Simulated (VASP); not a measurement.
# Y8P8O31 (a cell with a defect) (V_O) in VASP: notebook, part 3 of 3

VASP 6.6.1. Earlier steps stand in the parts before.

## 5. Single point, LDA, collinear spin

Input file INCAR:

```
SYSTEM = Y8P8O31
ALGO     = Normal         ! electronic algorithm
EDIFF    = 1E-7           ! SCF threshold, eV
ENCUT    = 520            ! plane-wave cutoff, eV
GGA      = CA             ! functional
ISIF     = 2              ! what is computed and relaxed
ISMEAR   = -1             ! smearing method
ISPIN    = 2              ! spin polarisation
LASPH    = .TRUE.         ! aspherical terms in the spheres
LCHARG   = .FALSE.        ! write CHGCAR
LMAXMIX  = 4              ! l up to which the mixer works
LORBIT   = 11             ! projections on sites
LREAL    = Auto         
LWAVE    = .FALSE.        ! write WAVECAR
MAGMOM   = 0.01 0 0.01 0 0 0 0.01 0 0 0 0 0.06 0 0 0 0 0 0 0 0 0 0 0 0 0 0 0.08 0 0 0 0 0 0 0 0 0.07 0 0 0 0 0 0 0.07 0 0 0 0 ! initial moments
NBANDS   = 190            ! bands
NELECT   = 313.0        
NELM     = 150            ! most SCF steps
NUPDOWN  = 1.0            ! fixed moment
PREC     = Accurate       ! precision mode
SIGMA    = 0.01           ! smearing width, eV
```

Input file KPOINTS:

```
k-points
0
G
  1 1 1
  0 0 0
```

Input file POSCAR:

```
Y8P8O31
1.0
    0.0000000000      6.8120032200      5.9613202100
    6.8120032200      0.0000000000      5.9613202100
    6.8120032200      6.8120032200      0.0000000000
Y P O
8 8 31
Direct
    0.0009235579     -0.0058576178     -0.0006837519
    0.2512819736      0.2516649172      0.2525649991
    0.4914578546      0.5063891285      0.5087835361
    0.7476754216      0.7552720259      0.7489567171
    0.1271378258      0.6311923156      0.8731004056
    0.3730511930      0.8763937970      0.1265134204
    0.6257923968      0.1128979300      0.3744473394
    0.8737272549      0.3757170618      0.6271893691
    0.1229155990      0.6265699091      0.3772403734
    0.3747787557      0.8750386952      0.6254611750
    0.6229996048      0.1264872886      0.8773237550
    0.9087424484      0.3712324089      0.0914987035
   -0.0020928794      0.0052350378      0.4985713142
    0.2522876512      0.2422600718      0.7479539570
    0.5016665318      0.5014743256      0.0023326761
    0.7516818822      0.7421972687      0.2485598266
    0.0861986808      0.2495393088      0.7379219699
    0.3332525820      0.5068131033      0.9953528130
    0.5847476634      0.7452347905      0.2411387284
    0.8263330101      0.0193862253      0.4896253320
    0.2068380003      0.8817798892      0.7933937339
    0.4557688785      0.1321034967      0.0477000675
    0.9525334038      0.6353374450      0.5444651716
    0.1318615706      0.4576292876      0.3695659568
    0.3815329149      0.7059461185      0.6187125334
    0.6306760104      0.9588158437      0.8683803660
    0.8824098428      0.2050940758      0.1178251484
    0.0048882118      0.8351753490      0.6669819999
    0.2623206602      0.0734108550      0.9140370384
    0.5106107389      0.3351028027      0.1739065028
    0.7591091133      0.5708705975      0.4154853706
    0.1661378368      0.9967164134      0.3303775358
    0.4227276527      0.2495815726      0.5775105274
    0.6698587845      0.4929933816      0.8341002003
    0.9205576492      0.7388069099      0.0796773687
    0.0501473121      0.3653969706      0.1283026019
    0.2905587305      0.6189944166      0.3874983291
    0.5437925922      0.8667314708      0.6318696152
    0.7925787652      0.1184703628      0.8839307516
    0.1163149874      0.7947375232      0.2076581448
    0.3683793305      0.0421463947      0.4564392912
    0.6127475380      0.2968101778      0.7096777517
    0.8719491585      0.5436028386      0.9500817744
    0.2248349962      0.4070749439      0.7754188079
    0.4938575475      0.6707381745      0.0086183338
    0.7408816914      0.9104116289      0.2593681408
    0.9916255720      0.1729689735      0.5063881233
```

Potentials or basis: VASP PAW LDA potentials, release 64 (Y_sv, P, O).

Started as:

```console
> cat potpaw_LDA.64/Y_sv/POTCAR potpaw_LDA.64/P/POTCAR potpaw_LDA.64/O/POTCAR > POTCAR
> mpirun -np 1 vasp_gam > vasp.out
```

OUTCAR:

```text
SYSTEM = Y8P8O31
   EDIFF = 1E-7
   ENCUT = 520
   GGA = CA
   ISIF = 2
   ISMEAR = -1
   ISPIN = 2
   LASPH = .TRUE.
   LORBIT = 11
   LREAL = Auto
   NELECT = 313.0
   NELM = 150
   NUPDOWN = 1.0
   PREC = Accurate

 ion  position               nearest neighbor table
   1  0.001  0.994  0.999-  21 2.24  39 2.26  40 2.26  27 2.31  35 2.33  29 2.36  17 2.36  46 2.38
                            14 2.98  16 2.99   5 3.62  12 3.62   7 3.70   8 3.72   6 3.72
   2  0.251  0.252  0.253-  41 2.26  24 2.26  22 2.27  36 2.28  18 2.34  47 2.34  32 2.36  30 2.39
                            13 2.98  15 2.98   7 3.66   8 3.72   6 3.73   5 3.75
   3  0.491  0.506  0.509-  25 2.17  42 2.26  37 2.26  31 2.32  19 2.32  33 2.33  44 2.46  16 2.96
[... 737 lines left out ...]
      4.62778     10.20447      6.94252        -0.073086      0.013503     -0.035111
 -----------------------------------------------------------------------------------
    total drift:                               -0.006026     -0.008890     -0.012106

  FREE ENERGIE OF THE ION-ELECTRON SYSTEM (eV)
  ---------------------------------------------------
  free  energy   TOTEN  =      -431.3587547663 eV

  energy  without entropy=     -431.3587547663  energy(sigma->0) =     -431.35875477

 total charge

# of ion       s       p       d       f       tot
--------------------------------------------------
    1        2.164   6.507   0.980   0.156   9.807
    2        2.162   6.508   0.973   0.157   9.799
    3        2.163   6.483   0.976   0.151   9.772
    4        2.162   6.508   0.973   0.157   9.799
    5        2.164   6.516   0.989   0.161   9.829
    6        2.162   6.510   0.975   0.157   9.804
[... 39 lines left out ...]
   46        1.552   3.610   0.000   0.000   5.161
   47        1.553   3.610   0.000   0.000   5.163
--------------------------------------------------
tot         72.813 176.270   7.806   1.247 258.136

 magnetization (x)

# of ion       s       p       d       f       tot
--------------------------------------------------
    1        0.003   0.006   0.010   0.001   0.020
    2        0.001   0.000   0.003   0.001   0.005
    3        0.004   0.007   0.016   0.001   0.028
    4        0.001   0.000   0.003   0.001   0.005
    5        0.001   0.001   0.001   0.000   0.003
    6        0.000   0.000   0.000   0.000   0.000
[... 39 lines left out ...]
   46        0.000   0.003   0.000   0.000   0.003
   47        0.000  -0.000   0.000   0.000  -0.000
--------------------------------------------------
tot          0.088   0.360   0.053   0.005   0.507
```

stdout:

```text
POSCAR found type information on POSCAR Y P O
 POSCAR found :  3 types and      47 ions
 scaLAPACK will be used
 LDA part: xc-table for (Slater(with rela. corr.)+CA(PZ))
 , standard interpolation
 POSCAR, INCAR and KPOINTS ok, starting setup
 FFT: planning ... GRIDC
 FFT: planning ... GRID_SOFT
 FFT: planning ... GRID
 WAVECAR not read
 entering main loop
 the old and the new charge density differ
 old charge density:   314.00000 new  313.00000
    0.117E+02
```

Wall time 9.6 min (1 thread of Intel Xeon Platinum 8375C at 2.90GHz (Ice Lake), shared host); peak memory 0.63 GiB.

What came out:

* Free energy: -431.3588 eV
* Largest force: 4.231 eV/Å
* Net moment: 1.00 μB per cell
* Site moments: Y +0.02, +0.01, +0.03, +0.00; P +0.00, +0.16, -0.00; O +0.00, +0.01, -0.00, +0.08, +0.07 μB
* Valence electrons inside the program's atomic spheres: Y 9.81, 9.80, 9.77, 9.83; P 2.45, 2.46, 2.55; O 5.17, 5.15, 5.16, 5.18, 5.19, 5.14

Forces in eV/Å, atoms in the order of the input:
```
Y   -0.025  0.000  0.158
Y   -0.028  0.052  0.057
Y   -0.112  0.000 -0.614
Y   -0.028 -0.052  0.057
Y   -0.473  0.000 -0.014
Y   -0.020 -0.053  0.004
Y    0.369  0.000  0.486
Y   -0.020  0.055  0.004
P    0.025  0.100  0.039
P    0.014 -0.001 -0.016
P    0.026 -0.098  0.038
P    2.679  0.001 -3.275
P    0.041 -0.113 -0.073
P    0.983 -0.002  0.458
P    0.041  0.112 -0.071
P   -0.045  0.000 -0.141
O   -0.125 -0.119 -0.251
O    0.019  0.056  0.073
O    0.067  0.029  0.133
O   -0.063  0.187  0.023
O   -0.087  0.001  0.061
O   -0.042  0.036  0.049
O   -0.040 -0.036  0.050
O    0.027 -0.031  0.055
O    0.130 -0.002  0.109
O    0.028  0.028  0.055
O   -1.669 -0.004 -0.656
O    0.017 -0.056  0.075
O   -0.123  0.117 -0.246
O   -0.066 -0.189  0.018
O    0.066 -0.026  0.135
O    0.060  0.001 -0.043
O   -0.605 -0.001  0.144
O    0.062  0.002 -0.037
O    0.011  0.001 -0.049
O   -0.313  1.644  1.488
O    0.000 -0.156 -0.060
O   -0.003 -0.033 -0.086
O   -0.001 -0.064 -0.089
O   -0.008  0.068 -0.093
O   -0.005  0.033 -0.089
O    0.001  0.154 -0.064
O   -0.312 -1.642  1.486
O   -0.226 -0.002  0.831
O   -0.072 -0.012 -0.036
O   -0.081  0.001 -0.051
O   -0.073  0.014 -0.035
```

Caveat: the k points lie up to 0.84 Å⁻¹ apart; the cell carries a net charge on a neutralising background, which shifts energy and pressure; the total moment is fixed, so each spin has its own Fermi level.
